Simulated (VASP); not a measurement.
# LuAs (Fm-3m) in VASP: single point with PBEsol

Aim: the single point of LuAs with PBEsol.

Everything below comes from runs of VASP 6.6.1. Logs are shortened: lines on timing, memory, paths and dates and some standing lists are left out, and cuts for length are marked.

### 1 The cell of the first run

Symmetry: Fm-3m, No. 225, cubic system. Conventional cell: a = 5.791 Å, b = 5.791 Å, c = 5.791 Å, α = 90.00°, β = 90.00°, γ = 90.00°. Within 3.8 Å of Lu (site symmetry m-3m) lie 6 As at 2.90 Å. Within 3.8 Å of As (site symmetry m-3m) lie 6 Lu at 2.90 Å.

### 2 Single point, PBEsol (volume scaled by 1.10)

File INCAR:

```
  PREC = Accurate
  ENCUT = 520
  EDIFF = 1E-6
  ISMEAR = 0
  SIGMA = 0.1
  LREAL = False
  LASPH = True
  NELM = 100
  ALGO = Normal
  ISIF = 2
  LWAVE = False
  LCHARG = False
  GGA = PS
  NBANDS = 22
```

File KPOINTS:

```
regular mesh
0
Gamma
  12 12 12
```

File POSCAR:

```
LuAs
1.0
    0.0000000000      2.8953760695      2.8953760695
    2.8953760695      0.0000000000      2.8953760695
    2.8953760695      2.8953760695      0.0000000000
Lu As
1 1
Direct
    0.5000000000      0.5000000000      0.5000000000
    0.0000000000      0.0000000000      0.0000000000
```

Potentials or basis: VASP PAW PBE potentials, release 64 (Lu, As).

Started as:

```bash
> cat potpaw_PBE.64/Lu/POTCAR potpaw_PBE.64/As/POTCAR > POTCAR
> mpirun -np 1 vasp_std > vasp.out
```

OUTCAR:

```text
PREC = Accurate
   ENCUT = 520
   EDIFF = 1E-6
   ISMEAR = 0
   LREAL = False
   LASPH = True
   NELM = 100
   ISIF = 2
   GGA = PS

 ion  position               nearest neighbor table
   1  0.500  0.500  0.500-   2 2.90   2 2.90   2 2.90   2 2.90   2 2.90   2 2.90
   2  0.000  0.000  0.000-   1 2.90   1 2.90   1 2.90   1 2.90   1 2.90   1 2.90

  LATTYP: Found a face centered cubic cell.
 ALAT       =     5.7907521390

  Lattice vectors:

 A1 = (   0.0000000000,   2.8953760695,   2.8953760695)
 A2 = (   2.8953760695,   0.0000000000,   2.8953760695)
 A3 = (   2.8953760695,   2.8953760695,   0.0000000000)

Analysis of symmetry for initial positions (statically):
=====================================================================
 Subroutine PRICEL returns:
 Original cell was already a primitive cell.

 Routine SETGRP: Setting up the symmetry group for a
 face centered cubic supercell.

 Subroutine GETGRP returns: Found 48 space group operations
 (whereof 48 operations were pure point group operations)
 out of a pool of 48 trial point group operations.

The static configuration has the point symmetry O_h .

Analysis of symmetry for dynamics (positions and initial velocities):
=====================================================================
 Subroutine PRICEL returns:
 Original cell was already a primitive cell.

 Routine SETGRP: Setting up the symmetry group for a
 face centered cubic supercell.

 Subroutine GETGRP returns: Found 48 space group operations
 (whereof 48 operations were pure point group operations)
 out of a pool of 48 trial point group operations.

The dynamic configuration has the point symmetry O_h .

 Subroutine INISYM returns: Found 48 space group operations
 (whereof 48 operations are pure point group operations),
 and found     1 'primitive' translations

----------------------------------------------------------------------------------------

                                     Primitive cell

  volume of cell :      48.5450

  direct lattice vectors                    reciprocal lattice vectors
     0.000000000  2.895376070  2.895376070    -0.172689139  0.172689139  0.172689139
     2.895376070  0.000000000  2.895376070     0.172689139 -0.172689139  0.172689139
     2.895376070  2.895376070  0.000000000     0.172689139  0.172689139 -0.172689139

  length of vectors
     4.094680106  4.094680106  4.094680106     0.299106362  0.299106362  0.299106362

  position of ions in fractional coordinates (direct lattice)
     0.500000000  0.500000000  0.500000000
     0.000000000  0.000000000  0.000000000

  ion indices of the primitive-cell ions
   primitive index   ion index
                 1           1
                 2           2

----------------------------------------------------------------------------------------

 KPOINTS: regular mesh

Automatic generation of k-mesh.
 Grid dimensions read from file:
 generate k-points for:   12   12   12

 Generating k-lattice:

  Cartesian coordinates                     Fractional coordinates (reciprocal lattice)
    -0.014390762  0.014390762  0.014390762     0.083333333  0.000000000  0.000000000
     0.014390762 -0.014390762  0.014390762     0.000000000  0.083333333  0.000000000
     0.014390762  0.014390762 -0.014390762     0.000000000  0.000000000  0.083333333

  Length of vectors
     0.024925530  0.024925530  0.024925530

  Shift w.r.t. Gamma in fractional coordinates (k-lattice)
     0.000000000  0.000000000  0.000000000

 Subroutine IBZKPT returns following result:
 ===========================================

 Found     72 irreducible k-points:

 Following reciprocal coordinates:
            Coordinates               Weight
  0.000000  0.000000  0.000000      1.000000
  0.083333  0.000000  0.000000      8.000000
  0.166667  0.000000  0.000000      8.000000
  0.250000  0.000000  0.000000      8.000000
  0.333333  0.000000  0.000000      8.000000
  0.416667  0.000000  0.000000      8.000000
[... 16 lines left out ...]
  0.500000  0.166667  0.000000     24.000000
 -0.416667  0.166667  0.000000     24.000000
 [... further k-points ...]
   k-points           NKPTS =     72   k-points in BZ     NKDIM =     72   number of bands    NBANDS=     22
   number of dos      NEDOS =    301   number of ions     NIONS =      2
   total plane-waves  NPLWV =  27000
   dimension x,y,z NGX =    30 NGY =   30 NGZ =   30
   dimension x,y,z NGXF=    60 NGYF=   60 NGZF=   60
   ions per type =               1   1
   NGX,Y,Z   is equivalent  to a cutoff of  12.18, 12.18, 12.18 a.u.
   NGXF,Y,Z  is equivalent  to a cutoff of  24.36, 24.36, 24.36 a.u.
 SYSTEM =  unknown system
   PREC   = accura    normal or accurate (medium, high low for compatibility)
   ISTART =      0    job   : 0-new  1-cont  2-samecut
   ICHARG =      2    charge: 1-file 2-atom 10-const
   ISPIN  =      1    spin polarized calculation?
   LNONCOLLINEAR =      F non collinear calculations
   LSORBIT =      F    spin-orbit coupling
   LASPH  =      T    aspherical Exc in radial PAW
   ENCUT  =  520.0 eV  38.22 Ry    6.18 a.u.   7.61  7.61  7.61*2*pi/ulx,y,z
   NELM   =    100;   NELMIN=  2; NELMDL= -5     # of ELM steps
   EDIFF  = 0.1E-05   stopping-criterion for ELM
   LREAL  =      F    real-space projection
   EDIFFG = 0.1E-04   stopping-criterion for IOM
   NSW    =      0    number of steps for IOM
   IBRION =     -1    ionic relax: 0-MD 1-quasi-New 2-CG
   NFREE  =      0    steps in history (QN), initial steepest desc. (CG)
   ISIF   =      2    stress and relaxation
   ISYM   =      2    0-nonsym 1-usesym 2-fastsym
   POTIM  = 0.5000    time-step for ionic-motion
   TEBEG  =    0.0;   TEEND  =   0.0 temperature during run
   PSTRESS=    0.0 pullay stress
   NELECT =      30.0000    total number of electrons
   NUPDOWN=      -1.0000    fix difference up-down
   EMIN   =  10.00;   EMAX   =-10.00  energy-range for DOS
   EFERMI =   0.00;   METHOD = LEGACY
   ISMEAR =     0;   SIGMA  =   0.10  broadening in eV -4-tet -1-fermi 0-gaus
   EFERMI_NEDOS =   21; number of points for ismear=-14 and -15
   IALGO  =     38    algorithm
   IMIX   =      4    mixing-type and parameters
     AMIX     =   0.40;   BMIX     =  1.00
     AMIX_MAG =   1.60;   BMIX_MAG =  1.00
  volume/ion in A,a.u.               =      24.27       163.80
  Fermi-wavevector in a.u.,A,eV,Ry     =   1.394441  2.635112 26.456077  1.944467
  Thomas-Fermi vector in A             =   2.517990
   LORBIT       =      0    0 simple, 1 ext, 2 COOP (PROOUT), +10 PAW based schemes
   GGA     = PS    functional components
   LHFCALC =     F    Hartree Fock is set to
   AEXX    =    0.0000 exact exchange contribution
   IVDW    =     0    specifies the selected vdW correction
   LEPSILON=     F    determine dielectric tensor
   LRPA    =     F    only Hartree local field effects (RPA)
 non-spin polarized calculation
 Gauss-broadening in eV      SIGMA  =   0.10
  energy-cutoff  :      520.00
  volume of cell :       48.55
 maximum number of plane-waves:      1323
   NGX = 15   NGY = 15   NGZ = 15

 number of electron      29.9999994 magnetization

 Free energy of the ion-electron system (eV)
  ---------------------------------------------------
  ext. energy  EPLUGINS =         0.00000000
  ---------------------------------------------------
  free energy    TOTEN  =       -12.89257815 eV

  energy without entropy =      -12.89109720  energy(sigma->0) =      -12.89183767

 E-fermi :   3.2808     XC(G=0): -10.6232

 val. band max:        3.1768122003   @ k =   0.3333   0.3333   0.0000
 cond. band min:       3.2861885065   @ k =   0.5000   0.4167   0.0000
 fundamental gap:      0.1093763061
 Fermi energy:         3.2808384373

 k-point     1 :       0.0000    0.0000    0.0000
  band No.  band energies     occupation
      1     -53.0438      2.00000
      2     -23.6633      2.00000
      3     -23.6633      2.00000
      4     -23.6633      2.00000
      5      -8.0942      2.00000
      6      -1.7644      2.00000
[... 14 lines left out ...]
     21       6.0148      0.00000
     22      11.1455      0.00000

 k-point     2 :       0.0833    0.0000    0.0000
  band No.  band energies     occupation
      1     -53.0437      2.00000
      2     -23.6705      2.00000
      3     -23.6640      2.00000
      4     -23.6640      2.00000
      5      -8.0156      2.00000
      6      -1.7660      2.00000
[... 14 lines left out ...]
     21       6.7046      0.00000
     22      11.4219      0.00000

 k-point     3 :       0.1667    0.0000    0.0000
  band No.  band energies     occupation
      1     -53.0432      2.00000
      2     -23.6900      2.00000
      3     -23.6657      2.00000
      4     -23.6657      2.00000
      5      -7.7893      2.00000
      6      -1.7704      2.00000
[... 14 lines left out ...]
     21       8.0068      0.00000
     22      12.0323      0.00000

 k-point     4 :       0.2500    0.0000    0.0000
  band No.  band energies     occupation
      1     -53.0426      2.00000
      2     -23.7164      2.00000
      3     -23.6681      2.00000
      4     -23.6681      2.00000
      5      -7.4469      2.00000
      6      -1.7754      2.00000
[... 14 lines left out ...]
     21       9.1158      0.00000
     22      11.8598      0.00000

 k-point     5 :       0.3333    0.0000    0.0000
  band No.  band energies     occupation
      1     -53.0420      2.00000
      2     -23.7426      2.00000
      3     -23.6705      2.00000
      4     -23.6705      2.00000
      5      -7.0499      2.00000
      6      -1.7772      2.00000
[... 417 lines left out ...]
 k-point    22 :       0.4167    0.1667    0.0000
  band No.  band energies     occupation
      1     -53.0414      2.00000
      2     -23.7446      2.00000
      3     -23.6828      2.00000
      4     -23.6804      2.00000
      5      -6.8790      2.00000
      6      -1.7577      2.00000
[... 14 lines left out ...]
     21       9.7391      0.00000
     22      11.5811      0.00000

 k-point    23 :       0.5000    0.1667    0.0000
  band No.  band energies     occupation
      1     -53.0411      2.00000
      2     -23.7562      2.00000
      3     -23.6878      2.00000
      4     -23.6795      2.00000
      5      -6.6483      2.00000
      6      -1.7501      2.00000
[... 14 lines left out ...]
     21       9.8601      0.00000
     22      11.5148      0.00000

 k-point    24 :      -0.4167    0.1667    0.0000
  band No.  band energies     occupation
      1     -53.0411      2.00000
      2     -23.7574      2.00000
      3     -23.6914      2.00000
      4     -23.6768      2.00000
      5      -6.5979      2.00000
      6      -1.7480      2.00000
[... 14 lines left out ...]
     21       9.9661      0.00000
     22      12.0675      0.00000

 [... further k-points ...]
[... 5 lines left out ...]
  --------------------------------------------------------------------------------------
  -------------------------------------------------------------------------------------
  Total       -1.9521068     -1.9521068     -1.9521068      0.0000000      0.0000000     -0.0000000
  in kB      -64.4271951    -64.4271951    -64.4271951      0.0000000      0.0000000     -0.0000000
  external PRESSURE =     -64.4271951 kB  Pullay stress =       0.0000000 kB

 VOLUME and BASIS-vectors are now :
 -----------------------------------------------------------------------------
  energy-cutoff  :      520.00
  volume of cell :       48.55
      direct lattice vectors                 reciprocal lattice vectors
     0.000000000  2.895376070  2.895376070    -0.172689139  0.172689139  0.172689139
     2.895376070  0.000000000  2.895376070     0.172689139 -0.172689139  0.172689139
     2.895376070  2.895376070  0.000000000     0.172689139  0.172689139 -0.172689139

 POSITION                                       TOTAL-FORCE (eV/Angst)
 -----------------------------------------------------------------------------------
      2.89538      2.89538      2.89538        -0.000000     -0.000000     -0.000000
      0.00000      0.00000      0.00000         0.000000      0.000000      0.000000
 -----------------------------------------------------------------------------------
    total drift:                                0.000000     -0.000000      0.000000

  FREE ENERGIE OF THE ION-ELECTRON SYSTEM (eV)
  ---------------------------------------------------
  free  energy   TOTEN  =       -12.8925781458 eV

  energy  without entropy=      -12.8910971967  energy(sigma->0) =      -12.89183767
```

It took 65 s on 1 thread of Intel Xeon Platinum 8259CL at 2.50GHz (Skylake/Cascade Lake), shared host; peak memory 0.24 GiB.

Results:

* Free energy: -12.8926 eV
* Pressure: -6.4 GPa
* Band gap on the k mesh: zero (band 15 reaches 3.77 eV, above the bottom of band 16 at 2.81 eV)

Levels at points of the mesh, in eV from the Fermi level:
| k point | band 12 | band 13 | band 14 | band 15 | band 16 | band 17 | band 18 | band 19 |
| --- | --- | --- | --- | --- | --- | --- | --- | --- |
| (0.00, 0.00, 0.00) | -4.98 | 0.49 | 0.49 | 0.49 | 1.44 | 1.44 | 1.44 | 2.27 |
| (0.50, 0.00, 0.00) | -4.97 | -4.94 | -2.04 | -2.04 | 3.48 | 3.89 | 3.90 | 3.90 |
| (0.50, 0.50, 0.00) | -4.99 | -3.26 | -0.95 | -0.95 | -0.47 | 2.44 | 3.36 | 4.72 |

Caveat: the PAW data sets were made with another functional, which shifts forces and pressure a little; spin-orbit coupling is left out, which moves the levels of the heavy elements.
